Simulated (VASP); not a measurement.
# Fe (P6_3/mmc) in VASP: notebook, part 2 of 2

VASP 6.6.1. Earlier steps stand in the parts before.

## Step 3: Relaxation of shape and atoms at fixed volume, PBEsol

INCAR reads:

```
SYSTEM = Fe
ALGO = Fast ; EDIFF = 1E-7
EDIFFG = -0.001 ; ENCUT = 600
GGA = PS ; IBRION = 2
ISIF = 4 ; ISMEAR = 1
LASPH = .True. ; LCHARG = .False.
LREAL = .False. ; LWAVE = .False.
NELM = 80 ; NSW = 80
PREC = Accurate ; SIGMA = 0.2
```

KPOINTS reads:

```
k-points
0
Gamma
  24 24 12
  0 0 0
```

POSCAR reads:

```
Fe
1.0
    2.4042762152      0.0000000000      0.0000000000
   -1.2021381076      2.0821642801      0.0000000000
    0.0000000000      0.0000000000      3.8011575129
Fe
2
Direct
    0.3333333333      0.6666666667      0.2500000000
    0.6666666667      0.3333333333      0.7500000000
```

Potentials or basis: VASP PAW PBE potentials, release 64 (Fe).

Started as:

```bash
> cat potpaw_PBE.64/Fe/POTCAR > POTCAR
> mpirun -np 1 vasp_std > vasp.out
```

OUTCAR:

```text
SYSTEM = Fe
   EDIFF = 1E-7
   EDIFFG = -0.001
   ENCUT = 600
   GGA = PS
   IBRION = 2
   ISIF = 4
   ISMEAR = 1
   LASPH = .True.
   LREAL = .False.
   NELM = 80
   NSW = 80
   PREC = Accurate

 ion  position               nearest neighbor table
   1  0.333  0.667  0.250-   2 2.35   2 2.35   2 2.35   2 2.35   2 2.35   2 2.35
   2  0.667  0.333  0.750-   1 2.35   1 2.35   1 2.35   1 2.35   1 2.35   1 2.35

  LATTYP: Found a hexagonal cell.
 ALAT       =     2.4042762152
 C/A-ratio  =     1.5809986760

  Lattice vectors:

 A1 = (   2.4042762152,   0.0000000000,   0.0000000000)
 A2 = (  -1.2021381076,   2.0821642801,   0.0000000000)
 A3 = (   0.0000000000,   0.0000000000,   3.8011575129)

Analysis of symmetry for initial positions (statically):
=====================================================================
 Subroutine PRICEL returns:
 Original cell was already a primitive cell.

 Routine SETGRP: Setting up the symmetry group for a
 hexagonal supercell.

 Subroutine GETGRP returns: Found 24 space group operations
 (whereof 12 operations were pure point group operations)
 out of a pool of 24 trial point group operations.

The static configuration has the point symmetry D_3d.
 The point group associated with its full space group is D_6h.

Analysis of symmetry for dynamics (positions and initial velocities):
=====================================================================
 Subroutine PRICEL returns:
 Original cell was already a primitive cell.

 Routine SETGRP: Setting up the symmetry group for a
 hexagonal supercell.

 Subroutine GETGRP returns: Found 24 space group operations
 (whereof 12 operations were pure point group operations)
 out of a pool of 24 trial point group operations.

The dynamic configuration has the point symmetry D_3d.
 The point group associated with its full space group is D_6h.

 Subroutine INISYM returns: Found 24 space group operations
 (whereof 12 operations are pure point group operations),
 and found     1 'primitive' translations

----------------------------------------------------------------------------------------

                                     Primitive cell

  volume of cell :      19.0290

  direct lattice vectors                    reciprocal lattice vectors
     2.404276215  0.000000000  0.000000000     0.415925589  0.240134751  0.000000000
    -1.202138108  2.082164280  0.000000000     0.000000000  0.480269501  0.000000000
     0.000000000  0.000000000  3.801157513     0.000000000  0.000000000  0.263077759

  length of vectors
     2.404276215  2.404276215  3.801157513     0.480269501  0.480269501  0.263077759

  position of ions in fractional coordinates (direct lattice)
     0.333333333  0.666666667  0.250000000
     0.666666667  0.333333333  0.750000000

  ion indices of the primitive-cell ions
   primitive index   ion index
                 1           1
                 2           2

----------------------------------------------------------------------------------------

 KPOINTS: k-points

Automatic generation of k-mesh.
 Grid dimensions read from file:
 generate k-points for:   24   24   12

 Generating k-lattice:

  Cartesian coordinates                     Fractional coordinates (reciprocal lattice)
[... 56 lines left out ...]
   LSORBIT =      F    spin-orbit coupling
   LASPH  =      T    aspherical Exc in radial PAW
   ENCUT  =  600.0 eV  44.10 Ry    6.64 a.u.   4.80  4.80  7.59*2*pi/ulx,y,z
   NELM   =     80;   NELMIN=  2; NELMDL= -5     # of ELM steps
   EDIFF  = 0.1E-06   stopping-criterion for ELM
   LREAL  =      F    real-space projection
   EDIFFG = -.1E-02   stopping-criterion for IOM
   NSW    =     80    number of steps for IOM
   IBRION =      2    ionic relax: 0-MD 1-quasi-New 2-CG
   NFREE  =      1    steps in history (QN), initial steepest desc. (CG)
   ISIF   =      4    stress and relaxation
   ISYM   =      2    0-nonsym 1-usesym 2-fastsym
   POTIM  = 0.5000    time-step for ionic-motion
   TEBEG  =    0.0;   TEEND  =   0.0 temperature during run
   PSTRESS=    0.0 pullay stress
   NELECT =      16.0000    total number of electrons
   NUPDOWN=      -1.0000    fix difference up-down
   EMIN   =  10.00;   EMAX   =-10.00  energy-range for DOS
   EFERMI =   0.00;   METHOD = LEGACY
   ISMEAR =     1;   SIGMA  =   0.20  broadening in eV -4-tet -1-fermi 0-gaus
   EFERMI_NEDOS =   21; number of points for ismear=-14 and -15
   IALGO  =     68    algorithm
   IMIX   =      4    mixing-type and parameters
     AMIX     =   0.40;   BMIX     =  1.00
     AMIX_MAG =   1.60;   BMIX_MAG =  1.00
  volume/ion in A,a.u.               =       9.51        64.21
  Fermi-wavevector in a.u.,A,eV,Ry     =   1.545171  2.919949 32.484617  2.387552
  Thomas-Fermi vector in A             =   2.650587
   LORBIT       =      0    0 simple, 1 ext, 2 COOP (PROOUT), +10 PAW based schemes
   GGA     = PS    functional components
   LHFCALC =     F    Hartree Fock is set to
   AEXX    =    0.0000 exact exchange contribution
   IVDW    =     0    specifies the selected vdW correction
   LEPSILON=     F    determine dielectric tensor
   LRPA    =     F    only Hartree local field effects (RPA)
 conjugate gradient relaxation of ions
 non-spin polarized calculation
 RMM-DIIS sequential band-by-band and
 Methfessel and Paxton  Order N= 1 SIGMA  =   0.20
  energy-cutoff  :      600.00
  volume of cell :       19.03
 maximum number of plane-waves:       656
 NGX is ok and might be reduce to    20
   NGX =  9   NGY =  9   NGZ = 15

--------------------------------------- Ionic step        1  -------------------------------------------

 number of electron      15.9999995 magnetization

 Free energy of the ion-electron system (eV)
  ---------------------------------------------------
  ext. energy  EPLUGINS =         0.00000000
  ---------------------------------------------------
  free energy    TOTEN  =       -17.85299050 eV

  energy without entropy =      -17.85275958  energy(sigma->0) =      -17.85291353

------------------------ aborting loop because EDIFF is reached ----------------------------------------

  FORCE on cell =-STRESS in cart. coord.  units (eV):
  Direction    XX          YY          ZZ          XY          YZ          ZX
  --------------------------------------------------------------------------------------
  -------------------------------------------------------------------------------------
  Total        1.1737587      1.1737587      1.1989887      0.0000000      0.0000000      0.0000000
  in kB       98.8266779     98.8266779    100.9509615      0.0000000      0.0000000      0.0000000
  external PRESSURE =      99.5347724 kB  Pullay stress =       0.0000000 kB
[... 59 lines left out ...]
--------------------------------------- Ionic step        3  -------------------------------------------

 number of electron      15.9999995 magnetization

 Free energy of the ion-electron system (eV)
  ---------------------------------------------------
  ext. energy  EPLUGINS =         0.00000000
  ---------------------------------------------------
  free energy    TOTEN  =       -17.85299369 eV

  energy without entropy =      -17.85276230  energy(sigma->0) =      -17.85291656

 E-fermi :   7.5455     XC(G=0): -14.3592

 val. band max:        7.5444688495   @ k =   0.2500   0.0417   0.1667
 cond. band min:       7.5458083261   @ k =   0.2917   0.0417   0.0833
 fundamental gap:      0.0013394766
 Fermi energy:         7.5454584307

 k-point     1 :       0.0000    0.0000    0.0000
  band No.  band energies     occupation
      1      -1.8126      2.00000
      2       2.1569      2.00000
      3       5.7074      2.00000
      4       5.7074      2.00000
      5       5.8488      2.00000
      6       6.2279      2.00000
      7       6.2279      2.00000
      8       6.6133      2.00000
      9       6.6133      2.00000
     10       8.0809     -0.00101
     11       8.3356     -0.00000
     12       8.3356     -0.00000
[... 331 lines left out ...]
 k-point    24 :       0.4583    0.0417    0.0000
  band No.  band energies     occupation
      1       2.5625      2.00000
      2       2.7650      2.00000
      3       2.9688      2.00000
      4       5.2601      2.00000
      5       5.3705      2.00000
      6       5.8595      2.00000
      7       6.3631      2.00000
      8       8.4557     -0.00000
      9       8.6549     -0.00000
     10       8.7322     -0.00000
     11      10.4028     -0.00000
     12      12.9821      0.00000

 [... further k-points ...]

------------------------ aborting loop because EDIFF is reached ----------------------------------------

  FORCE on cell =-STRESS in cart. coord.  units (eV):
  Direction    XX          YY          ZZ          XY          YZ          ZX
  --------------------------------------------------------------------------------------
  -------------------------------------------------------------------------------------
  Total        1.1918104      1.1918104      1.1899239      0.0000000      0.0000000      0.0000000
  in kB      100.3465682    100.3465682    100.1877332      0.0000000      0.0000000      0.0000000
  external PRESSURE =     100.2936232 kB  Pullay stress =       0.0000000 kB
[... 17 lines left out ...]
  FREE ENERGIE OF THE ION-ELECTRON SYSTEM (eV)
  ---------------------------------------------------
  free  energy   TOTEN  =       -17.8529936946 eV

  energy  without entropy=      -17.8527622978  energy(sigma->0) =      -17.85291656

 reached required accuracy - stopping structural energy minimisation
```

CONTCAR:

```text
Fe
   1.00000000000000
     2.4039623079715455    0.0000000000000000    0.0000000000000000
    -1.2019811539857728    2.0818924284665297   -0.0000000000000000
     0.0000000000000000    0.0000000000000000    3.8021502811462113
  Fe
     2
Direct
     0.3333333332999970    0.6666666667000030    0.2500000000000000
     0.6666666667000030    0.3333333332999970    0.7500000000000000

  0.00000000E+00  0.00000000E+00  0.00000000E+00
  0.00000000E+00  0.00000000E+00  0.00000000E+00
```

Wall time 4.6 min (1 thread of Intel Xeon Platinum 8375C at 2.90GHz (Ice Lake), shared host); peak memory 0.23 GiB.

What came out:

```
Free energy               : -17.8530 eV
Energy gained by relaxing : 0.0 meV/atom
Ionic steps               : 3
Pressure after relaxing   : 10.0 GPa
Band gap on the k mesh    : none (metal or under the smearing width)
```

Final structure:
```
Fe
1.0
     2.40396    0.00000    0.00000
    -1.20198    2.08189    0.00000
     0.00000    0.00000    3.80215
Fe
2
Cartesian
  0.0000 1.3879 0.9505
  1.2020 0.6940 2.8516
```

Caveat: the PAW data sets were made with another functional, which shifts forces and pressure a little; the run has no spin polarisation. Spin polarisation is off, so any magnetic state and its effect on volume and gap are missing.
